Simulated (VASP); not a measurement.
# Li3Rh (Fm-3m) in VASP: a series of runs

Li3Rh is run at these levels: PBEsol; tasks: single point.

Everything below comes from runs of VASP 6.6.1. Logs are shortened: lines on timing, memory, paths and dates and some standing lists are left out, and cuts for length are marked.

**1. The cell of the first run**

It takes space group Fm-3m (No. 225, cubic). The conventional cell has a = 5.806 Å, b = 5.806 Å, c = 5.806 Å, α = 90.00°, β = 90.00°, γ = 90.00°. Within 3.3 Å of Li (site symmetry -43m) lie 10 Li at 2.51 to 2.90 Å and 4 Rh at 2.51 Å. Li (site symmetry m-3m) has 8 Li at 2.51 Å and 6 Rh at 2.90 Å within 3.3 Å. Within 3.3 Å of Rh (site symmetry m-3m) lie 14 Li at 2.51 to 2.90 Å.

**2. Single point, PBEsol (strained)**

Contents of INCAR:

```
SYSTEM = Li3Rh
ALGO = Normal ; EDIFF = 1E-6
ENCUT = 750 ; GGA = PS
GGA_COMPAT = .FALSE. ; ISIF = 2
ISMEAR = 0 ; LASPH = .TRUE.
LCHARG = .FALSE. ; LREAL = .FALSE.
LWAVE = .FALSE. ; NBANDS = 20
NELM = 120 ; PREC = Accurate
SIGMA = 0.1
```

Contents of KPOINTS:

```
k-points
0
G
  12 12 12
  0 0 0
```

Contents of POSCAR:

```
Li3Rh
1.0
    0.0000000000      2.9029696676      2.9029696676
    2.9029696676      0.0000000000      2.9029696676
    2.9029696676      2.9029696676      0.0000000000
Li Rh
3 1
Direct
    0.2500000000      0.2500000000      0.2500000000
    0.7500000000      0.7500000000      0.7500000000
    0.5000000000      0.5000000000      0.5000000000
    0.0000000000      0.0000000000      0.0000000000
```

Potentials or basis: VASP PAW PBE potentials, release 64 (Li_sv, Rh_pv).

Command:

```
$ cat potpaw_PBE.64/Li_sv/POTCAR potpaw_PBE.64/Rh_pv/POTCAR > POTCAR
$ mpirun -np 1 vasp_std > vasp.out
```

OUTCAR:

```text
SYSTEM = Li3Rh
   EDIFF = 1E-6
   ENCUT = 750
   GGA = PS
   ISIF = 2
   ISMEAR = 0
   LASPH = .TRUE.
   LREAL = .FALSE.
   NELM = 120
   PREC = Accurate

 ion  position               nearest neighbor table
   1  0.250  0.250  0.250-   4 2.51   4 2.51   4 2.51   3 2.51   3 2.51   3 2.51   4 2.51   3 2.51

   2  0.750  0.750  0.750-   3 2.51   3 2.51   3 2.51   4 2.51   4 2.51   4 2.51   4 2.51   3 2.51

   3  0.500  0.500  0.500-   1 2.51   1 2.51   1 2.51   2 2.51   2 2.51   2 2.51   2 2.51   1 2.51
                             4 2.90   4 2.90   4 2.90   4 2.90   4 2.90   4 2.90
   4  0.000  0.000  0.000-   2 2.51   2 2.51   2 2.51   1 2.51   1 2.51   1 2.51   2 2.51   1 2.51
                             3 2.90   3 2.90   3 2.90   3 2.90   3 2.90   3 2.90

  LATTYP: Found a face centered cubic cell.
 ALAT       =     5.8059393352

  Lattice vectors:

 A1 = (   0.0000000000,   2.9029696676,   2.9029696676)
 A2 = (   2.9029696676,   0.0000000000,   2.9029696676)
 A3 = (   2.9029696676,   2.9029696676,   0.0000000000)

Analysis of symmetry for initial positions (statically):
=====================================================================
 Subroutine PRICEL returns:
 Original cell was already a primitive cell.

 Routine SETGRP: Setting up the symmetry group for a
 face centered cubic supercell.

 Subroutine GETGRP returns: Found 48 space group operations
 (whereof 48 operations were pure point group operations)
 out of a pool of 48 trial point group operations.

The static configuration has the point symmetry O_h .

Analysis of symmetry for dynamics (positions and initial velocities):
=====================================================================
 Subroutine PRICEL returns:
 Original cell was already a primitive cell.

 Routine SETGRP: Setting up the symmetry group for a
 face centered cubic supercell.

 Subroutine GETGRP returns: Found 48 space group operations
 (whereof 48 operations were pure point group operations)
 out of a pool of 48 trial point group operations.

The dynamic configuration has the point symmetry O_h .

 Subroutine INISYM returns: Found 48 space group operations
 (whereof 48 operations are pure point group operations),
 and found     1 'primitive' translations

----------------------------------------------------------------------------------------

                                     Primitive cell

  volume of cell :      48.9280

  direct lattice vectors                    reciprocal lattice vectors
     0.000000000  2.902969668  2.902969668    -0.172237418  0.172237418  0.172237418
     2.902969668  0.000000000  2.902969668     0.172237418 -0.172237418  0.172237418
     2.902969668  2.902969668  0.000000000     0.172237418  0.172237418 -0.172237418

  length of vectors
     4.105419075  4.105419075  4.105419075     0.298323959  0.298323959  0.298323959

  position of ions in fractional coordinates (direct lattice)
     0.250000000  0.250000000  0.250000000
     0.750000000  0.750000000  0.750000000
     0.500000000  0.500000000  0.500000000
     0.000000000  0.000000000  0.000000000

  ion indices of the primitive-cell ions
   primitive index   ion index
                 1           1
                 2           2
                 3           3
                 4           4

----------------------------------------------------------------------------------------

 KPOINTS: k-points

Automatic generation of k-mesh.
 Grid dimensions read from file:
 generate k-points for:   12   12   12

 Generating k-lattice:

  Cartesian coordinates                     Fractional coordinates (reciprocal lattice)
    -0.014353118  0.014353118  0.014353118     0.083333333  0.000000000  0.000000000
     0.014353118 -0.014353118  0.014353118     0.000000000  0.083333333  0.000000000
     0.014353118  0.014353118 -0.014353118     0.000000000  0.000000000  0.083333333

  Length of vectors
     0.024860330  0.024860330  0.024860330

  Shift w.r.t. Gamma in fractional coordinates (k-lattice)
     0.000000000  0.000000000  0.000000000

 Subroutine IBZKPT returns following result:
 ===========================================

 Found     72 irreducible k-points:

 Following reciprocal coordinates:
            Coordinates               Weight
  0.000000  0.000000  0.000000      1.000000
  0.083333  0.000000  0.000000      8.000000
  0.166667  0.000000  0.000000      8.000000
  0.250000  0.000000  0.000000      8.000000
  0.333333  0.000000  0.000000      8.000000
  0.416667  0.000000  0.000000      8.000000
[... 16 lines left out ...]
  0.500000  0.166667  0.000000     24.000000
 -0.416667  0.166667  0.000000     24.000000
 [... further k-points ...]
   k-points           NKPTS =     72   k-points in BZ     NKDIM =     72   number of bands    NBANDS=     20
   number of dos      NEDOS =    301   number of ions     NIONS =      4
   total plane-waves  NPLWV =  64000
   dimension x,y,z NGX =    40 NGY =   40 NGZ =   40
   dimension x,y,z NGXF=    80 NGYF=   80 NGZF=   80
   ions per type =               3   1
   NGX,Y,Z   is equivalent  to a cutoff of  16.20, 16.20, 16.20 a.u.
   NGXF,Y,Z  is equivalent  to a cutoff of  32.40, 32.40, 32.40 a.u.
 SYSTEM =  Li3Rh
   PREC   = accura    normal or accurate (medium, high low for compatibility)
   ISTART =      0    job   : 0-new  1-cont  2-samecut
   ICHARG =      2    charge: 1-file 2-atom 10-const
   ISPIN  =      1    spin polarized calculation?
   LNONCOLLINEAR =      F non collinear calculations
   LSORBIT =      F    spin-orbit coupling
   LASPH  =      T    aspherical Exc in radial PAW
   ENCUT  =  750.0 eV  55.12 Ry    7.42 a.u.   9.17  9.17  9.17*2*pi/ulx,y,z
   NELM   =    120;   NELMIN=  2; NELMDL= -5     # of ELM steps
   EDIFF  = 0.1E-05   stopping-criterion for ELM
   LREAL  =      F    real-space projection
   EDIFFG = 0.1E-04   stopping-criterion for IOM
   NSW    =      0    number of steps for IOM
   IBRION =     -1    ionic relax: 0-MD 1-quasi-New 2-CG
   NFREE  =      0    steps in history (QN), initial steepest desc. (CG)
   ISIF   =      2    stress and relaxation
   ISYM   =      2    0-nonsym 1-usesym 2-fastsym
   POTIM  = 0.5000    time-step for ionic-motion
   TEBEG  =    0.0;   TEEND  =   0.0 temperature during run
   PSTRESS=    0.0 pullay stress
   NELECT =      24.0000    total number of electrons
   NUPDOWN=      -1.0000    fix difference up-down
   EMIN   =  10.00;   EMAX   =-10.00  energy-range for DOS
   EFERMI =   0.00;   METHOD = LEGACY
   ISMEAR =     0;   SIGMA  =   0.10  broadening in eV -4-tet -1-fermi 0-gaus
   EFERMI_NEDOS =   21; number of points for ismear=-14 and -15
   IALGO  =     38    algorithm
   IMIX   =      4    mixing-type and parameters
     AMIX     =   0.40;   BMIX     =  1.00
     AMIX_MAG =   1.60;   BMIX_MAG =  1.00
  volume/ion in A,a.u.               =      12.23        82.55
  Fermi-wavevector in a.u.,A,eV,Ry     =   1.291099  2.439823 22.680036  1.666936
  Thomas-Fermi vector in A             =   2.422889
   LORBIT       =      0    0 simple, 1 ext, 2 COOP (PROOUT), +10 PAW based schemes
   GGA     = PS    functional components
   LHFCALC =     F    Hartree Fock is set to
   AEXX    =    0.0000 exact exchange contribution
   IVDW    =     0    specifies the selected vdW correction
   LEPSILON=     F    determine dielectric tensor
   LRPA    =     F    only Hartree local field effects (RPA)
 non-spin polarized calculation
 Gauss-broadening in eV      SIGMA  =   0.10
  energy-cutoff  :      750.00
  volume of cell :       48.93
 maximum number of plane-waves:      2301
 NGX is ok and might be reduce to    40
   NGX = 19   NGY = 19   NGZ = 19

 number of electron      23.9999997 magnetization

 Free energy of the ion-electron system (eV)
  ---------------------------------------------------
  ext. energy  EPLUGINS =         0.00000000
  ---------------------------------------------------
  free energy    TOTEN  =       -13.89251160 eV

  energy without entropy =      -13.88940887  energy(sigma->0) =      -13.89096024

 E-fermi :   4.1277     XC(G=0): -10.1276

 val. band max:        4.0738355257   @ k =   0.5000   0.0000   0.0000
 cond. band min:       4.1334730512   @ k =   0.5000   0.0833   0.0000
 fundamental gap:      0.0596375255
 Fermi energy:         4.1277028712

 k-point     1 :       0.0000    0.0000    0.0000
  band No.  band energies     occupation
      1     -40.5363      2.00000
      2     -40.5363      2.00000
      3     -40.5363      2.00000
      4     -40.4349      2.00000
      5     -39.8528      2.00000
      6     -39.8216      2.00000
[... 12 lines left out ...]
     19      13.6999      0.00000
     20      13.6999      0.00000

 k-point     2 :       0.0833    0.0000    0.0000
  band No.  band energies     occupation
      1     -40.5405      2.00000
      2     -40.5364      2.00000
      3     -40.5364      2.00000
      4     -40.4322      2.00000
      5     -39.8507      2.00000
      6     -39.8223      2.00000
[... 12 lines left out ...]
     19      13.6763      0.00000
     20      13.6763      0.00000

 k-point     3 :       0.1667    0.0000    0.0000
  band No.  band energies     occupation
      1     -40.5507      2.00000
      2     -40.5365      2.00000
      3     -40.5365      2.00000
      4     -40.4262      2.00000
      5     -39.8456      2.00000
      6     -39.8237      2.00000
[... 12 lines left out ...]
     19      13.9686      0.00000
     20      13.9686      0.00000

 k-point     4 :       0.2500    0.0000    0.0000
  band No.  band energies     occupation
      1     -40.5626      2.00000
      2     -40.5368      2.00000
      3     -40.5368      2.00000
      4     -40.4199      2.00000
      5     -39.8406      2.00000
      6     -39.8235      2.00000
[... 429 lines left out ...]
 k-point    23 :       0.5000    0.1667    0.0000
  band No.  band energies     occupation
      1     -40.5756      2.00000
      2     -40.5433      2.00000
      3     -40.5376      2.00000
      4     -40.4147      2.00000
      5     -39.8355      2.00000
      6     -39.8160      2.00000
[... 12 lines left out ...]
     19      15.0102      0.00000
     20      17.3231      0.00000

 k-point    24 :      -0.4167    0.1667    0.0000
  band No.  band energies     occupation
      1     -40.5756      2.00000
      2     -40.5444      2.00000
      3     -40.5374      2.00000
      4     -40.4142      2.00000
      5     -39.8354      2.00000
      6     -39.8157      2.00000
[... 12 lines left out ...]
     19      15.4728      0.00000
     20      16.5507      0.00000

 [... further k-points ...]

------------------------ aborting loop because EDIFF is reached ----------------------------------------

  FORCE on cell =-STRESS in cart. coord.  units (eV):
  Direction    XX          YY          ZZ          XY          YZ          ZX
  --------------------------------------------------------------------------------------
  -------------------------------------------------------------------------------------
  Total        1.1662414      1.1662414      1.1662414      0.0000000      0.0000000      0.0000000
  in kB       38.1892853     38.1892853     38.1892853      0.0000000      0.0000000      0.0000000
  external PRESSURE =      38.1892853 kB  Pullay stress =       0.0000000 kB

 VOLUME and BASIS-vectors are now :
 -----------------------------------------------------------------------------
  energy-cutoff  :      750.00
  volume of cell :       48.93
      direct lattice vectors                 reciprocal lattice vectors
     0.000000000  2.902969668  2.902969668    -0.172237418  0.172237418  0.172237418
     2.902969668  0.000000000  2.902969668     0.172237418 -0.172237418  0.172237418
     2.902969668  2.902969668  0.000000000     0.172237418  0.172237418 -0.172237418

 POSITION                                       TOTAL-FORCE (eV/Angst)
 -----------------------------------------------------------------------------------
      1.45148      1.45148      1.45148         0.000000      0.000000      0.000000
      4.35445      4.35445      4.35445        -0.000000     -0.000000     -0.000000
      2.90297      2.90297      2.90297         0.000000      0.000000      0.000000
      0.00000      0.00000      0.00000         0.000000      0.000000      0.000000
 -----------------------------------------------------------------------------------
    total drift:                               -0.000000      0.000000      0.000000

  FREE ENERGIE OF THE ION-ELECTRON SYSTEM (eV)
  ---------------------------------------------------
  free  energy   TOTEN  =       -13.8925116005 eV

  energy  without entropy=      -13.8894088748  energy(sigma->0) =      -13.89096024
```

Run time: 3.3 min. Hardware: 1 thread of Intel Xeon 8259CL, shared host; peak memory 0.3 GiB.

Results:

| Property | Result |
| --- | --- |
| Free energy | -13.8925 eV |
| Pressure | 3.8 GPa |
| Band gap on the k mesh | zero (bands 12 and 13 overlap by 0.31 eV) |

Caveat: the cell differs from its parent crystal (strained); the cell stands under pressure; the PAW data sets were made with another functional, which shifts forces and pressure a little.

[end of part 1 of 2]
